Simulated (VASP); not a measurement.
# Lattice of NbB2, functional by functional

How much does the relaxed cell of NbB2 depend on the functional? The starting structure is a measured crystal structure from the Crystallography Open Database.

Main program and level: VASP 6.6.1; Kohn-Sham DFT with plane waves and PAW; PBEsol, LDA, PBE, PBEsol + D3(BJ), r2SCAN, PBEsol+U (Nb d 2 eV), LDA+U (Nb d 2 eV) and r2SCAN + rVV10.

## Step 1: Set-up

Symmetry: P6/mmm, No. 191, hexagonal system. Conventional cell: a = 3.110 Å, b = 3.110 Å, c = 3.270 Å, α = 90.00°, β = 90.00°, γ = 120.00°. Nb has 12 B at 2.43 Å nearest. Nearest to B lie 3 B at 1.80 Å and 6 Nb at 2.43 Å. Farther neighbours are not listed.

As a file:

```
Nb B
1.0
     3.11000    0.00000    0.00000
    -1.55500    2.69334    0.00000
     0.00000    0.00000    3.27000
Nb B
1 2
Direct
  0.00000 0.00000 0.00000
  0.66667 0.33333 0.50000
  0.33333 0.66667 0.50000
```

## Step 2: Relaxation with PBEsol

PBEsol restores the gradient expansion of exchange and is tuned for the cells of solids.

The input, INCAR:

```
SYSTEM = NbB2
PREC = Accurate
ENCUT = 450
EDIFF = 1E-06
NELM = 100
ISMEAR = 0
SIGMA = 0.03
LREAL = .FALSE.
ALGO = Normal
GGA = PS
NBANDS = 15
LORBIT = 11
LWAVE = .FALSE.
LCHARG = .FALSE.
KPAR = 2
IBRION = 2
NSW = 50
ISIF = 3
EDIFFG = -0.01
```

The input, POSCAR:

```
NbB2
1.0
    3.1100000000      0.0000000000      0.0000000000
   -1.5550000000      2.6933390058      0.0000000000
    0.0000000000      0.0000000000      3.2700000000
Nb B
1 2
Direct
    0.0000000000      0.0000000000      0.0000000000
    0.6666666667      0.3333333333      0.5000000000
    0.3333333333      0.6666666667      0.5000000000
```

The input, KPOINTS:

```
Automatic mesh
0
Gamma
8 8 6
0 0 0
```

PAW data sets: Nb_sv and B (PBE family, release 64).

Command:

```
> mpirun -np 2 vasp_std
```

Log:

```text
[banner, memory and clock lines left out]
running    2 mpi-ranks, on    1 nodes
 distrk:  each k-point on    1 cores,    2 groups
 distr:  one band on    1 cores,    1 groups

 POSCAR found type information on POSCAR NbB
 POSCAR found :  2 types and       3 ions
|                                                                             |
|               ----> ADVICE to this user running VASP <----                  |
|                                                                             |
|     You enforced a specific xc type in the INCAR file but a different       |
|     [... a line on the potential file left out ...]
|     I HOPE YOU KNOW WHAT YOU ARE DOING!                                     |
|                                                                             |

 LDA part: xc-table for (Slater+PW92), standard interpolation
 POSCAR, INCAR and KPOINTS ok, starting setup
 FFT: planning ... GRIDC
 FFT: planning ... GRID_SOFT
 FFT: planning ... GRID
 WAVECAR not read
 entering main loop
       N       E                     dE             d eps       ncg     rms          rms(c)
DAV:   1     0.123713655639E+03    0.12371E+03   -0.92742E+03  1200   0.112E+03
DAV:   2    -0.244741826659E+02   -0.14819E+03   -0.14402E+03  1445   0.387E+02
DAV:   3    -0.303709724131E+02   -0.58968E+01   -0.56839E+01  1909   0.636E+01
DAV:   4    -0.305730015588E+02   -0.20203E+00   -0.20194E+00  1574   0.115E+01
DAV:   5    -0.305786352355E+02   -0.56337E-02   -0.56329E-02  1928   0.173E+00    0.122E+01
DAV:   6    -0.273635793300E+02    0.32151E+01   -0.12650E+01  1934   0.273E+01    0.306E+00
DAV:   7    -0.273792165264E+02   -0.15637E-01   -0.42348E-01  1475   0.577E+00    0.204E+00
DAV:   8    -0.273773933933E+02    0.18231E-02   -0.47308E-02  2227   0.175E+00    0.308E-01
DAV:   9    -0.273773831948E+02    0.10199E-04   -0.29260E-03  1654   0.488E-01    0.117E-01
DAV:  10    -0.273772634273E+02    0.11977E-03   -0.67051E-04  1692   0.243E-01    0.434E-02
DAV:  11    -0.273772519656E+02    0.11462E-04   -0.96357E-05  1671   0.114E-01    0.219E-02
DAV:  12    -0.273772438772E+02    0.80884E-05   -0.25622E-05  1716   0.449E-02    0.275E-03
DAV:  13    -0.273772439916E+02   -0.11442E-06   -0.11676E-06   975   0.109E-02
   1 F= -.27377244E+02 E0= -.27376064E+02  d E =-.273772E+02
[...]
2 F= -.27378744E+02 E0= -.27377965E+02  d E =-.149987E-02
[...]
3 F= -.27379098E+02 E0= -.27378183E+02  d E =-.185354E-02
[...]
4 F= -.27380080E+02 E0= -.27379640E+02  d E =-.982354E-03
[...]
5 F= -.27380122E+02 E0= -.27379605E+02  d E =-.102445E-02
[...]
6 F= -.27380125E+02 E0= -.27379537E+02  d E =-.335335E-05
 trial-energy change:   -0.000003  1 .order   -0.000000   -0.000133    0.000133
 step:   0.4552(harm=  0.4552)  dis= 0.00000  next Energy=   -27.380155 (dE=-0.334E-04)
 bond charge predicted
       N       E                     dE             d eps       ncg     rms          rms(c)
DAV:   1    -0.273803297082E+02   -0.20427E-03   -0.55810E-03  1515   0.964E-01    0.100E-01
DAV:   2    -0.273801797605E+02    0.14995E-03   -0.68881E-04  1697   0.312E-01    0.345E-02
DAV:   3    -0.273801558480E+02    0.23913E-04   -0.58028E-05  1813   0.629E-02    0.141E-02
DAV:   4    -0.273801550456E+02    0.80236E-06   -0.27446E-05  2111   0.402E-02    0.112E-02
DAV:   5    -0.273801566754E+02   -0.16298E-05   -0.82919E-07  1060   0.857E-03    0.663E-03
DAV:   6    -0.273801587567E+02   -0.20814E-05   -0.31021E-06  1718   0.116E-02    0.134E-03
DAV:   7    -0.273801588236E+02   -0.66862E-07   -0.18707E-07   649   0.430E-03
   7 F= -.27380159E+02 E0= -.27379606E+02  d E =-.368453E-04
 curvature:  -0.27 expect dE=-0.673E-07 dE for cont linesearch -0.765E-08
 trial: gam=-0.02582 g(F)=  0.175E-48 g(S)=  0.252E-06 ort = 0.222E-05 (trialstep = 0.819E+00)
 search vector abs. value=  0.252E-06
 reached required accuracy - stopping structural energy minimisation
```

Elapsed: 11 s, on 2 MPI ranks of Intel Xeon 6975P-C (Granite Rapids), shared host; peak memory 0.26 GiB.

The logs omit lines about the potential files and the build; timing stands in the text.

From OUTCAR (step 2):

```text
ion  position               nearest neighbor table
   1  0.000  0.000  0.000-   2 2.43   3 2.43   2 2.43   3 2.43   2 2.43   2 2.43   3 2.43   3 2.43
                             2 2.43   2 2.43   3 2.43   3 2.43
   2  0.667  0.333  0.500-   3 1.80   3 1.80   3 1.80   1 2.43   1 2.43   1 2.43   1 2.43   1 2.43
                             1 2.43
   3  0.333  0.667  0.500-   2 1.80   2 1.80   2 1.80   1 2.43   1 2.43   1 2.43   1 2.43   1 2.43
                             1 2.43

  LATTYP: Found a hexagonal cell.
 ALAT       =     3.1100000000
 C/A-ratio  =     1.0514469453

 Subroutine GETGRP returns: Found 24 space group operations
 (whereof 24 operations were pure point group operations)

The static configuration has the point symmetry D_6h.

 Found     40 irreducible k-points:

   k-points           NKPTS =     40   k-points in BZ     NKDIM =     40   number of bands    NBANDS=     15

   dimension x,y,z NGX =    24 NGY =   24 NGZ =   24
   dimension x,y,z NGXF=    48 NGYF=   48 NGZF=   48

   ENCUT  =  450.0 eV  33.07 Ry    5.75 a.u.   5.38  5.38  5.66*2*pi/ulx,y,z

   NELECT =      19.0000    total number of electrons

 k-points in reciprocal lattice and weights: Automatic mesh
   0.00000000  0.00000000  0.00000000       0.003
   0.12500000 -0.00000000  0.00000000       0.016
   0.25000000 -0.00000000  0.00000000       0.016
   0.37500000 -0.00000000  0.00000000       0.016
   0.50000000 -0.00000000  0.00000000       0.008
   0.12500000  0.12500000  0.00000000       0.016
   0.25000000  0.12500000  0.00000000       0.031
   0.37500000  0.12500000  0.00000000       0.031
   0.25000000  0.25000000  0.00000000       0.016
[...]
0.25000000  0.25000000  0.50000000       0.016
   0.37500000  0.25000000  0.50000000       0.016

 average (electrostatic) potential at core
       1 -76.5045       2 -20.7921       3 -20.7921

 E-fermi :  12.6955

 k-point     1 :       0.0000    0.0000    0.0000
  band No.  band energies     occupation
    ...
      5      -1.7121      2.00000
      6       8.2407      2.00000
      7       8.2407      2.00000
      8       8.2729      2.00000
      9       9.5118      2.00000
     10      13.9133      0.00000
     11      13.9133      0.00000
     12      15.8529      0.00000
     13      15.8529      0.00000
     14      16.9238      0.00000
    ...

 k-point     2 :       0.1250   -0.0000    0.0000
  band No.  band energies     occupation
    ...
      5      -1.3910      2.00000
      6       7.4865      2.00000
      7       8.3322      2.00000
      8       8.5000      2.00000
      9       9.0166      2.00000
     10      13.7576      0.00000
     11      14.4217      0.00000
     12      14.6264      0.00000
     13      14.8281      0.00000
     14      18.0251      0.00000
    ...

 k-point     3 :       0.2500   -0.0000    0.0000
  band No.  band energies     occupation
    ...
      5      -0.4999      2.00000
      6       5.9168      2.00000
      7       8.1889      2.00000
      8       8.4472      2.00000
      9       8.7344      2.00000
     10      13.4101      0.00000
     11      13.5547      0.00000
     12      14.4064      0.00000
     13      15.3272      0.00000
     14      18.6804      0.00000
    ...

  Total        0.0010518      0.0010518      0.0036711      0.0000000      0.0000000      0.0000000
  in kB        0.0617406      0.0617406      0.2154931      0.0000000      0.0000000      0.0000000
  external PRESSURE =       0.1129914 kB  Pullay stress =       0.0000000 kB

  energy-cutoff  :      450.00
  volume of cell :       27.29
      direct lattice vectors                 reciprocal lattice vectors
     3.093170162 -0.000000000  0.000000000     0.323292916  0.186653252  0.000000000
    -1.546585081  2.678763939  0.000000000    -0.000000000  0.373306504  0.000000000
    -0.000000000 -0.000000000  3.294081679    -0.000000000 -0.000000000  0.303574743

 POSITION                                       TOTAL-FORCE (eV/Angst)
 -----------------------------------------------------------------------------------
      0.00000     -0.00000      0.00000         0.000000      0.000000      0.000000
      1.54659      0.89292      1.64704        -0.000000      0.000000     -0.000000
     -0.00000      1.78584      1.64704         0.000000     -0.000000     -0.000000
 -----------------------------------------------------------------------------------
    total drift:                               -0.000000      0.000000      0.000000

  FREE ENERGIE OF THE ION-ELECTRON SYSTEM (eV)
  ---------------------------------------------------
  free  energy   TOTEN  =       -27.3801588236 eV

  energy  without entropy=      -27.3790540858  energy(sigma->0) =      -27.37960645

 reached required accuracy - stopping structural energy minimisation

 total charge
# of ion       s       p       d       tot
------------------------------------------
    1        2.153   6.058   2.580  10.790
    2        0.666   1.303   0.000   1.969
    3        0.666   1.303   0.000   1.969
--------------------------------------------------
tot          3.484   8.664   2.580  14.728

[... 3 further parts left out ...]
```

CONTCAR:

```
NbB2
   1.00000000000000
     3.0931701624247987   -0.0000000000000000    0.0000000000000000
    -1.5465850812123993    2.6787639389178164    0.0000000000000000
    -0.0000000000000000   -0.0000000000000000    3.2940816793252568
  Nb              B
     1     2
Direct
     0.0000000000000000    0.0000000000000000    0.0000000000000000
     0.6666666667000030    0.3333333332999970    0.5000000000000000
     0.3333333332999970    0.6666666667000030    0.5000000000000000
```

This run has no spin polarisation. Its electron count is odd, so without a moment it is a metal by construction. The run shows no gap at this level; if that holds and bands cross the Fermi level widely, this k-mesh is coarse for it. The PAW data sets were made with PBE, which is usual practice but a small mismatch for other functionals. The run keeps the 24 symmetry operations of its start, so it cannot find a distortion of lower symmetry.

With PBEsol the relaxed cell holds 9.098 Å³ an atom, -0.35 % against the measured cell, with a = 3.093 Å and c = 3.294 Å.

## Step 3: Relaxation with LDA

LDA, the lowest rung, knows the local density alone.

Changes to INCAR since step 2:

```diff
@@ -9,3 +9,3 @@
 ALGO = Normal
-GGA = PS
+GGA = CA
 NBANDS = 15
```

POSCAR is that of step 2.

KPOINTS is that of step 2.

The projector-augmented-wave data sets are Nb_sv and B (LDA family, release 64).

Command:

```
> mpirun -np 2 vasp_std
```

Log:

```text
[banner, memory and clock lines left out]
running    2 mpi-ranks, on    1 nodes
[...]
LDA part: xc-table for (Slater(with rela. corr.)+CA(PZ))
 , standard interpolation
 POSCAR, INCAR and KPOINTS ok, starting setup
[...]
entering main loop
       N       E                     dE             d eps       ncg     rms          rms(c)
DAV:   1     0.130693865052E+03    0.13069E+03   -0.91893E+03  1200   0.112E+03
DAV:   2    -0.254250920894E+02   -0.15612E+03   -0.15122E+03  1501   0.409E+02
DAV:   3    -0.316585166825E+02   -0.62334E+01   -0.60892E+01  1903   0.691E+01
DAV:   4    -0.319147434804E+02   -0.25623E+00   -0.25602E+00  1589   0.132E+01
[...]
DAV:  11    -0.285127101513E+02    0.14230E-04   -0.55270E-05  1861   0.923E-02    0.148E-02
DAV:  12    -0.285127085998E+02    0.15514E-05   -0.10132E-05  1683   0.301E-02    0.366E-03
DAV:  13    -0.285127082806E+02    0.31925E-06   -0.61369E-07   929   0.883E-03
   1 F= -.28512708E+02 E0= -.28511560E+02  d E =-.285127E+02
[... from here on, the cycles between the ionic steps are left out ...]
   2 F= -.28499345E+02 E0= -.28498952E+02  d E =0.133638E-01
   3 F= -.28526509E+02 E0= -.28525605E+02  d E =-.138003E-01
   4 F= -.28528380E+02 E0= -.28527918E+02  d E =-.187127E-02
   5 F= -.28528515E+02 E0= -.28528186E+02  d E =-.200692E-02
[...]
reached required accuracy - stopping structural energy minimisation
```

Run time: 8.2 s. Hardware: 2 MPI ranks; peak memory 0.25 GiB.

From OUTCAR (step 3):

```text
  Total        0.0259222      0.0259222      0.0156741      0.0000000     -0.0000000      0.0000000
  in kB        1.5482452      1.5482452      0.9361614      0.0000000     -0.0000000      0.0000000
  external PRESSURE =       1.3442173 kB  Pullay stress =       0.0000000 kB

 POSITION                                       TOTAL-FORCE (eV/Angst)
 -----------------------------------------------------------------------------------
     -0.00000      0.00000      3.28213        -0.000000     -0.000000     -0.000000
      1.53602      0.88682      1.64106        -0.000000     -0.000000     -0.000000
     -0.00000      1.77365      1.64106         0.000000      0.000000      0.000000
 -----------------------------------------------------------------------------------
    total drift:                                0.000000     -0.000000     -0.000000

  FREE ENERGIE OF THE ION-ELECTRON SYSTEM (eV)
  ---------------------------------------------------
  free  energy   TOTEN  =       -28.5285154650 eV

  energy  without entropy=      -28.5278556198  energy(sigma->0) =      -28.52818554

[... 2 parts as in an earlier step ...]

[... 2 further parts left out ...]
[key lines of the parts left out:]
E-fermi :  12.9955
```

With LDA the relaxed cell holds 8.942 Å³ an atom, -2.06 % against the measured cell, with a = 3.072 Å and c = 3.282 Å. That is -1.72 % from PBEsol.

## Step 4: Relaxation with PBE

PBE, the usual starting point, adds the gradient of the density.

Changes to INCAR since step 3:

```diff
@@ -9,3 +9,3 @@
 ALGO = Normal
-GGA = CA
+GGA = PE
 NBANDS = 15
```

POSCAR is that of step 3.

KPOINTS is that of step 3.

Potentials, in the order of the species: Nb_sv and B (PBE family, release 64).

Command:

```
> mpirun -np 2 vasp_std
```

Log:

```text
[banner, memory and clock lines left out]
running    2 mpi-ranks, on    1 nodes
[...]
LDA part: xc-table for (Slater+PW92), standard interpolation
 POSCAR, INCAR and KPOINTS ok, starting setup
[...]
entering main loop
       N       E                     dE             d eps       ncg     rms          rms(c)
DAV:   1     0.125514161898E+03    0.12551E+03   -0.92836E+03  1200   0.112E+03
DAV:   2    -0.229793620039E+02   -0.14849E+03   -0.14434E+03  1445   0.388E+02
DAV:   3    -0.289054378213E+02   -0.59261E+01   -0.57109E+01  1924   0.638E+01
DAV:   4    -0.291081737666E+02   -0.20274E+00   -0.20266E+00  1575   0.115E+01
[...]
DAV:  11    -0.257888964468E+02    0.47095E-05   -0.74468E-05  1753   0.106E-01    0.245E-02
DAV:  12    -0.257888905158E+02    0.59310E-05   -0.28915E-05  1712   0.479E-02    0.347E-03
DAV:  13    -0.257888906761E+02   -0.16034E-06   -0.12588E-06  1016   0.114E-02
   1 F= -.25788891E+02 E0= -.25787722E+02  d E =-.257889E+02
[... from here on, the cycles between the ionic steps are left out ...]
   2 F= -.25789513E+02 E0= -.25788925E+02  d E =-.622512E-03
   3 F= -.25797885E+02 E0= -.25797010E+02  d E =-.899400E-02
   4 F= -.25801030E+02 E0= -.25800756E+02  d E =-.314554E-02
   5 F= -.25801050E+02 E0= -.25800802E+02  d E =-.316561E-02
   6 F= -.25801044E+02 E0= -.25800786E+02  d E =0.632789E-05
   7 F= -.25801086E+02 E0= -.25800835E+02  d E =-.357557E-04
[...]
reached required accuracy - stopping structural energy minimisation
```

Wall time 11 s (2 MPI ranks); peak memory 0.27 GiB; 21 s of CPU time.

From OUTCAR (step 4):

```text
  Total        0.0058805      0.0058805      0.0091168      0.0000000     -0.0000000      0.0000000
  in kB        0.3385498      0.3385498      0.5248695      0.0000000     -0.0000000      0.0000000
  external PRESSURE =       0.4006564 kB  Pullay stress =       0.0000000 kB

 POSITION                                       TOTAL-FORCE (eV/Angst)
 -----------------------------------------------------------------------------------
     -0.00000      0.00000      0.00000         0.000000     -0.000000     -0.000000
      1.55317      0.89673      1.66511         0.000000      0.000000     -0.000000
     -0.00000      1.79345      1.66511        -0.000000      0.000000      0.000000
 -----------------------------------------------------------------------------------
    total drift:                               -0.000000      0.000000     -0.000000

  FREE ENERGIE OF THE ION-ELECTRON SYSTEM (eV)
  ---------------------------------------------------
  free  energy   TOTEN  =       -25.8010860398 eV

  energy  without entropy=      -25.8005833657  energy(sigma->0) =      -25.80083470

[... 2 parts as in an earlier step ...]

[... 2 further parts left out ...]
[key lines of the parts left out:]
E-fermi :  12.5295
```

With PBE the relaxed cell holds 9.276 Å³ an atom, +1.60 % against the measured cell, with a = 3.106 Å and c = 3.330 Å. That is +1.96 % from PBEsol.

## Step 5: Relaxation with PBEsol + D3(BJ)

D3 with Becke-Johnson damping keeps a finite attraction at short range.

Changes to INCAR since step 4:

```diff
@@ -9,3 +9,4 @@
 ALGO = Normal
-GGA = PE
+GGA = PS
+IVDW = 12
 NBANDS = 15
```

POSCAR is that of step 4.

KPOINTS is that of step 4.

Command:

```
> mpirun -np 2 vasp_std
```

Log:

```text
[banner, memory and clock lines left out]
running    2 mpi-ranks, on    1 nodes
[...]
[... a notice as in an earlier step ...]

 LDA part: xc-table for (Slater+PW92), standard interpolation
 POSCAR, INCAR and KPOINTS ok, starting setup
[...]
entering main loop
       N       E                     dE             d eps       ncg     rms          rms(c)
[... 13 cycles as in an earlier step ...]
   1 F= -.28603365E+02 E0= -.28602185E+02  d E =-.286034E+02
[... from here on, the cycles between the ionic steps are left out ...]
   2 F= -.28574506E+02 E0= -.28573917E+02  d E =0.288596E-01
   3 F= -.28625029E+02 E0= -.28624042E+02  d E =-.216636E-01
   4 F= -.28625030E+02 E0= -.28624047E+02  d E =-.216650E-01
   5 F= -.28625855E+02 E0= -.28625133E+02  d E =-.824547E-03
   6 F= -.28625965E+02 E0= -.28625389E+02  d E =-.934677E-03
   7 F= -.28625965E+02 E0= -.28625398E+02  d E =-.934594E-03
[...]
reached required accuracy - stopping structural energy minimisation
```

Elapsed: 11 s, on 2 MPI ranks; peak memory 0.29 GiB.

OUTCAR, selected parts (step 5):

```text
 Edisp (eV)   -1.26192

 Edisp (eV)   -1.26191

  Total       0.02744     0.02744     0.02338     0.00000    -0.00000     0.00000
  in kB       1.65128     1.65128     1.40704     0.00000    -0.00000     0.00000
  external pressure =        1.57 kB  Pullay stress =        0.00 kB

 POSITION                                       TOTAL-FORCE (eV/Angst)
 -----------------------------------------------------------------------------------
      0.00000     -0.00000      0.00000         0.000000     -0.000000     -0.000000
      1.53475      0.88609      1.63166        -0.000000      0.000000      0.000000
     -0.00000      1.77218      1.63166         0.000000     -0.000000     -0.000000
 -----------------------------------------------------------------------------------
    total drift:                               -0.000000      0.000000      0.000000

  FREE ENERGIE OF THE ION-ELECTRON SYSTEM (eV)
  ---------------------------------------------------
  free  energy   TOTEN  =       -28.6259649196 eV

  energy  without entropy=      -28.6248302689  energy(sigma->0) =      -28.62539759

[... 2 parts as in an earlier step ...]

[... 2 further parts left out ...]
[key lines of the parts left out:]
E-fermi :  13.0436
```

With PBEsol + D3(BJ) the relaxed cell holds 8.876 Å³ an atom, -2.79 % against the measured cell, with a = 3.069 Å and c = 3.263 Å. That is -2.44 % from PBEsol.

[end of part 1 of 2]

[Lines on the potential files, build, host, timing and source positions are cut from VASP's logs without a mark.]

[Logs are printed without paths, hosts, clocks, repeated set-up lines and the standing remarks that a program may print on its own settings, such as how far it seeks lower states.]

[Hosts, paths, dates, database ids (printed as entryN), source tags and the programs' standing remarks are cut or masked in the printed files.]
